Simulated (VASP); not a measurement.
# ZrGeS (P4/nmm) in VASP: single point with PBEsol

Aim: the single point of ZrGeS with PBEsol.

Program: VASP 6.6.1. These are calculated values, not measurements. Logs are shortened: lines on timing, memory, paths and dates and some standing lists are left out, and cuts for length are marked.

### 1 The cell of the first run

It takes space group P4/nmm (No. 129, tetragonal). The conventional cell has a = 3.600 Å, b = 3.600 Å, c = 7.997 Å, α = 90.00°, β = 90.00°, γ = 90.00°. Within 3.5 Å of Zr (site symmetry 4mm) lie 5 S at 2.68 to 2.75 Å and 4 Ge at 2.85 Å. Ge (site symmetry -4m2) has 4 Ge at 2.55 Å and 4 Zr at 2.85 Å within 3.4 Å. Within 3.5 Å of S (site symmetry 4mm) lie 5 Zr at 2.68 to 2.75 Å and 4 S at 3.19 Å.

### 2 Single point, PBEsol

Input file INCAR:

```
PREC = Accurate
ENCUT = 520
EDIFF = 1E-6
ISMEAR = 0
SIGMA = 0.1
LREAL = F
LASPH = T
NELM = 80
ALGO = Normal
ISIF = 2
LWAVE = F
LCHARG = F
GGA = PS
NBANDS = 41
```

Input file KPOINTS:

```
Automatic mesh
0
Gamma
  10 10 6
```

Input file POSCAR:

```
ZrGeS
1.0
    3.6000247166      0.0000000000      0.0000000000
    0.0000000000      3.6000247166      0.0000000000
    0.0000000000      0.0000000000      7.9967180209
Zr Ge S
2 2 2
Direct
    0.0000000000      0.5000000000      0.2765455536
    0.5000000000      0.0000000000      0.7234544464
    0.0000000000      0.0000000000      0.0000000000
    0.5000000000      0.5000000000      0.0000000000
    0.0000000000      0.5000000000      0.6201327535
    0.5000000000      0.0000000000      0.3798672465
```

Potentials or basis: VASP PAW PBE potentials, release 64 (Zr_sv, Ge_d, S).

Command:

```sh
$ cat potpaw_PBE.64/Zr_sv/POTCAR potpaw_PBE.64/Ge_d/POTCAR potpaw_PBE.64/S/POTCAR > POTCAR
$ mpirun -np 1 vasp_std > vasp.out
```

OUTCAR:

```text
PREC = Accurate
   ENCUT = 520
   EDIFF = 1E-6
   ISMEAR = 0
   LREAL = F
   LASPH = T
   NELM = 80
   ISIF = 2
   GGA = PS

 ion  position               nearest neighbor table
   1  0.000  0.500  0.277-   6 2.68   6 2.68   6 2.68   6 2.68   5 2.75   3 2.85   4 2.85   4 2.85
                             3 2.85
   2  0.500  0.000  0.723-   5 2.68   5 2.68   5 2.68   5 2.68   6 2.75   3 2.85   3 2.85   4 2.85
                             4 2.85
   3  0.000  0.000  0.000-   4 2.55   4 2.55   4 2.55   4 2.55   2 2.85   2 2.85   1 2.85   1 2.85

   4  0.500  0.500  0.000-   3 2.55   3 2.55   3 2.55   3 2.55   2 2.85   1 2.85   1 2.85   2 2.85

   5  0.000  0.500  0.620-   2 2.68   2 2.68   2 2.68   2 2.68   1 2.75
   6  0.500  0.000  0.380-   1 2.68   1 2.68   1 2.68   1 2.68   2 2.75

  LATTYP: Found a simple tetragonal cell.
 ALAT       =     3.6000247166
 C/A-ratio  =     2.2212953106

  Lattice vectors:

 A1 = (   3.6000247166,   0.0000000000,   0.0000000000)
 A2 = (   0.0000000000,   3.6000247166,   0.0000000000)
 A3 = (   0.0000000000,   0.0000000000,   7.9967180209)

Analysis of symmetry for initial positions (statically):
=====================================================================
 Subroutine PRICEL returns:
 Original cell was already a primitive cell.

 Routine SETGRP: Setting up the symmetry group for a
 simple tetragonal supercell.

 Subroutine GETGRP returns: Found 16 space group operations
 (whereof  8 operations were pure point group operations)
 out of a pool of 16 trial point group operations.

The static configuration has the point symmetry D_2d.
 The point group associated with its full space group is D_4h.

Analysis of symmetry for dynamics (positions and initial velocities):
=====================================================================
 Subroutine PRICEL returns:
 Original cell was already a primitive cell.

 Routine SETGRP: Setting up the symmetry group for a
 simple tetragonal supercell.

 Subroutine GETGRP returns: Found 16 space group operations
 (whereof  8 operations were pure point group operations)
 out of a pool of 16 trial point group operations.

The dynamic configuration has the point symmetry D_2d.
 The point group associated with its full space group is D_4h.

 Subroutine INISYM returns: Found 16 space group operations
 (whereof  8 operations are pure point group operations),
 and found     1 'primitive' translations

----------------------------------------------------------------------------------------

                                     Primitive cell

  volume of cell :     103.6389

  direct lattice vectors                    reciprocal lattice vectors
     3.600024717  0.000000000  0.000000000     0.277775871  0.000000000  0.000000000
     0.000000000  3.600024717  0.000000000     0.000000000  0.277775871  0.000000000
     0.000000000  0.000000000  7.996718021     0.000000000  0.000000000  0.125051302

  length of vectors
     3.600024717  3.600024717  7.996718021     0.277775871  0.277775871  0.125051302

  position of ions in fractional coordinates (direct lattice)
     0.000000000  0.500000000  0.276545554
     0.500000000  0.000000000  0.723454446
     0.000000000  0.000000000  0.000000000
     0.500000000  0.500000000  0.000000000
     0.000000000  0.500000000  0.620132754
     0.500000000  0.000000000  0.379867246

  ion indices of the primitive-cell ions
   primitive index   ion index
                 1           1
                 2           2
                 3           3
                 4           4
                 5           5
                 6           6

----------------------------------------------------------------------------------------

 KPOINTS: Automatic mesh

Automatic generation of k-mesh.
 Grid dimensions read from file:
 generate k-points for:   10   10    6

 Generating k-lattice:

  Cartesian coordinates                     Fractional coordinates (reciprocal lattice)
     0.027777587  0.000000000  0.000000000     0.100000000  0.000000000  0.000000000
     0.000000000  0.027777587  0.000000000     0.000000000  0.100000000  0.000000000
     0.000000000  0.000000000  0.020841884     0.000000000  0.000000000  0.166666667

  Length of vectors
     0.027777587  0.027777587  0.020841884

  Shift w.r.t. Gamma in fractional coordinates (k-lattice)
     0.000000000  0.000000000  0.000000000

 Subroutine IBZKPT returns following result:
 ===========================================

 Found     84 irreducible k-points:

 Following reciprocal coordinates:
            Coordinates               Weight
  0.000000  0.000000  0.000000      1.000000
  0.100000  0.000000  0.000000      4.000000
  0.200000  0.000000  0.000000      4.000000
  0.300000  0.000000  0.000000      4.000000
  0.400000  0.000000  0.000000      4.000000
  0.500000  0.000000  0.000000      2.000000
[... 16 lines left out ...]
  0.100000  0.000000  0.166667      8.000000
  0.200000  0.000000  0.166667      8.000000
 [... further k-points ...]
   k-points           NKPTS =     84   k-points in BZ     NKDIM =     84   number of bands    NBANDS=     41
   number of dos      NEDOS =    301   number of ions     NIONS =      6
   total plane-waves  NPLWV =  47040
   dimension x,y,z NGX =    28 NGY =   28 NGZ =   60
   dimension x,y,z NGXF=    56 NGYF=   56 NGZF=  120
   ions per type =               2   2   2
   NGX,Y,Z   is equivalent  to a cutoff of  12.93, 12.93, 12.47 a.u.
   NGXF,Y,Z  is equivalent  to a cutoff of  25.86, 25.86, 24.95 a.u.
 SYSTEM =  unknown system
   PREC   = accura    normal or accurate (medium, high low for compatibility)
   ISTART =      0    job   : 0-new  1-cont  2-samecut
   ICHARG =      2    charge: 1-file 2-atom 10-const
   ISPIN  =      1    spin polarized calculation?
   LNONCOLLINEAR =      F non collinear calculations
   LSORBIT =      F    spin-orbit coupling
   LASPH  =      T    aspherical Exc in radial PAW
   ENCUT  =  520.0 eV  38.22 Ry    6.18 a.u.   6.69  6.69 14.87*2*pi/ulx,y,z
   NELM   =     80;   NELMIN=  2; NELMDL= -5     # of ELM steps
   EDIFF  = 0.1E-05   stopping-criterion for ELM
   LREAL  =      F    real-space projection
   EDIFFG = 0.1E-04   stopping-criterion for IOM
   NSW    =      0    number of steps for IOM
   IBRION =     -1    ionic relax: 0-MD 1-quasi-New 2-CG
   NFREE  =      0    steps in history (QN), initial steepest desc. (CG)
   ISIF   =      2    stress and relaxation
   ISYM   =      2    0-nonsym 1-usesym 2-fastsym
   POTIM  = 0.5000    time-step for ionic-motion
   TEBEG  =    0.0;   TEEND  =   0.0 temperature during run
   PSTRESS=    0.0 pullay stress
   NELECT =      64.0000    total number of electrons
   NUPDOWN=      -1.0000    fix difference up-down
   EMIN   =  10.00;   EMAX   =-10.00  energy-range for DOS
   EFERMI =   0.00;   METHOD = LEGACY
   ISMEAR =     0;   SIGMA  =   0.10  broadening in eV -4-tet -1-fermi 0-gaus
   EFERMI_NEDOS =   21; number of points for ismear=-14 and -15
   IALGO  =     38    algorithm
   IMIX   =      4    mixing-type and parameters
     AMIX     =   0.40;   BMIX     =  1.00
     AMIX_MAG =   1.60;   BMIX_MAG =  1.00
  volume/ion in A,a.u.               =      17.27       116.56
  Fermi-wavevector in a.u.,A,eV,Ry     =   1.394100  2.634467 26.443122  1.943515
  Thomas-Fermi vector in A             =   2.517682
   LORBIT       =      0    0 simple, 1 ext, 2 COOP (PROOUT), +10 PAW based schemes
   GGA     = PS    functional components
   LHFCALC =     F    Hartree Fock is set to
   AEXX    =    0.0000 exact exchange contribution
   IVDW    =     0    specifies the selected vdW correction
   LEPSILON=     F    determine dielectric tensor
   LRPA    =     F    only Hartree local field effects (RPA)
 non-spin polarized calculation
 Gauss-broadening in eV      SIGMA  =   0.10
  energy-cutoff  :      520.00
  volume of cell :      103.64
 maximum number of plane-waves:      2817
 NGX is ok and might be reduce to    28
   NGX = 13   NGY = 13   NGZ = 29

 number of electron      64.0000002 magnetization

 Free energy of the ion-electron system (eV)
  ---------------------------------------------------
  ext. energy  EPLUGINS =         0.00000000
  ---------------------------------------------------
  free energy    TOTEN  =       -44.40808791 eV

  energy without entropy =      -44.40026960  energy(sigma->0) =      -44.40417876

 E-fermi :   9.6724     XC(G=0): -11.7407

 val. band max:        9.6715926088   @ k =   0.4000   0.0000   0.1667
 cond. band min:       9.6817749839   @ k =   0.0000   0.0000   0.5000
 fundamental gap:      0.0101823751
 Fermi energy:         9.6724019149

 k-point     1 :       0.0000    0.0000    0.0000
  band No.  band energies     occupation
      1     -40.0279      2.00000
      2     -40.0257      2.00000
      3     -18.1792      2.00000
      4     -18.1158      2.00000
      5     -18.0502      2.00000
      6     -18.0502      2.00000
[... 33 lines left out ...]
     40      13.1816      0.00000
     41      13.1817      0.00000

 k-point     2 :       0.1000    0.0000    0.0000
  band No.  band energies     occupation
      1     -40.0267      2.00000
      2     -40.0246      2.00000
      3     -18.1758      2.00000
      4     -18.1149      2.00000
      5     -18.0718      2.00000
      6     -18.0677      2.00000
[... 33 lines left out ...]
     40      12.7243      0.00000
     41      13.2837      0.00000

 k-point     3 :       0.2000    0.0000    0.0000
  band No.  band energies     occupation
      1     -40.0234      2.00000
      2     -40.0217      2.00000
      3     -18.1692      2.00000
      4     -18.1286      2.00000
      5     -18.1202      2.00000
      6     -18.1123      2.00000
[... 33 lines left out ...]
     40      12.9003      0.00000
     41      13.4469      0.00000

 k-point     4 :       0.3000    0.0000    0.0000
  band No.  band energies     occupation
      1     -40.0193      2.00000
      2     -40.0181      2.00000
      3     -18.2011      2.00000
      4     -18.1969      2.00000
      5     -18.1425      2.00000
      6     -18.1113      2.00000
[... 825 lines left out ...]
     40      13.0888      0.00000
     41      13.0892      0.00000

 k-point    23 :       0.1000    0.0000    0.1667
  band No.  band energies     occupation
      1     -40.0266      2.00000
      2     -40.0247      2.00000
      3     -18.1735      2.00000
      4     -18.1173      2.00000
      5     -18.0728      2.00000
      6     -18.0666      2.00000
[... 33 lines left out ...]
     40      12.9190      0.00000
     41      13.1696      0.00000

 k-point    24 :       0.2000    0.0000    0.1667
  band No.  band energies     occupation
      1     -40.0234      2.00000
      2     -40.0217      2.00000
      3     -18.1677      2.00000
      4     -18.1299      2.00000
      5     -18.1194      2.00000
      6     -18.1133      2.00000
[... 33 lines left out ...]
     40      13.0614      0.00000
     41      13.2866      0.00000

 [... further k-points ...]
[... 5 lines left out ...]
  --------------------------------------------------------------------------------------
  -------------------------------------------------------------------------------------
  Total        0.0758982      0.0758982      0.0844079      0.0000000      0.0000000      0.0000000
  in kB        1.1733279      1.1733279      1.3048812      0.0000000      0.0000000      0.0000000
  external PRESSURE =       1.2171790 kB  Pullay stress =       0.0000000 kB

 VOLUME and BASIS-vectors are now :
 -----------------------------------------------------------------------------
  energy-cutoff  :      520.00
  volume of cell :      103.64
      direct lattice vectors                 reciprocal lattice vectors
     3.600024717  0.000000000  0.000000000     0.277775871  0.000000000  0.000000000
     0.000000000  3.600024717  0.000000000     0.000000000  0.277775871  0.000000000
     0.000000000  0.000000000  7.996718021     0.000000000  0.000000000  0.125051302

 POSITION                                       TOTAL-FORCE (eV/Angst)
 -----------------------------------------------------------------------------------
      0.00000      1.80001      2.21146         0.000000      0.000000     -0.005675
      1.80001      0.00000      5.78526        -0.000000      0.000000      0.005675
      0.00000      0.00000      0.00000        -0.000000      0.000000      0.000000
      1.80001      1.80001      0.00000         0.000000     -0.000000      0.000000
      0.00000      1.80001      4.95903        -0.000000      0.000000      0.000779
      1.80001      0.00000      3.03769        -0.000000      0.000000     -0.000779
 -----------------------------------------------------------------------------------
    total drift:                                0.000000      0.000000     -0.000000

  FREE ENERGIE OF THE ION-ELECTRON SYSTEM (eV)
  ---------------------------------------------------
  free  energy   TOTEN  =       -44.4080879120 eV

  energy  without entropy=      -44.4002696013  energy(sigma->0) =      -44.40417876
```

Wall time 2.8 min (1 thread of Intel Xeon Platinum 8559C (Emerald Rapids), shared host); peak memory 0.41 GiB.

What came out:

```yaml
Free_energy: -44.4081 eV
Pressure: 0.1 GPa
Largest_force: 0.006 eV/Å
Band_gap_on_the_k_mesh: zero (band 32 reaches 9.84 eV, above the bottom of band 33 at 9.17 eV)
```

Forces on the atoms (eV/Å):
```
Zr   0.000  0.000 -0.006
Zr   0.000  0.000  0.006
Ge   0.000  0.000  0.000
Ge   0.000  0.000  0.000
S    0.000  0.000  0.001
S    0.000  0.000 -0.001
```

Caveat: the PAW data sets were made with another functional, which shifts forces and pressure a little.
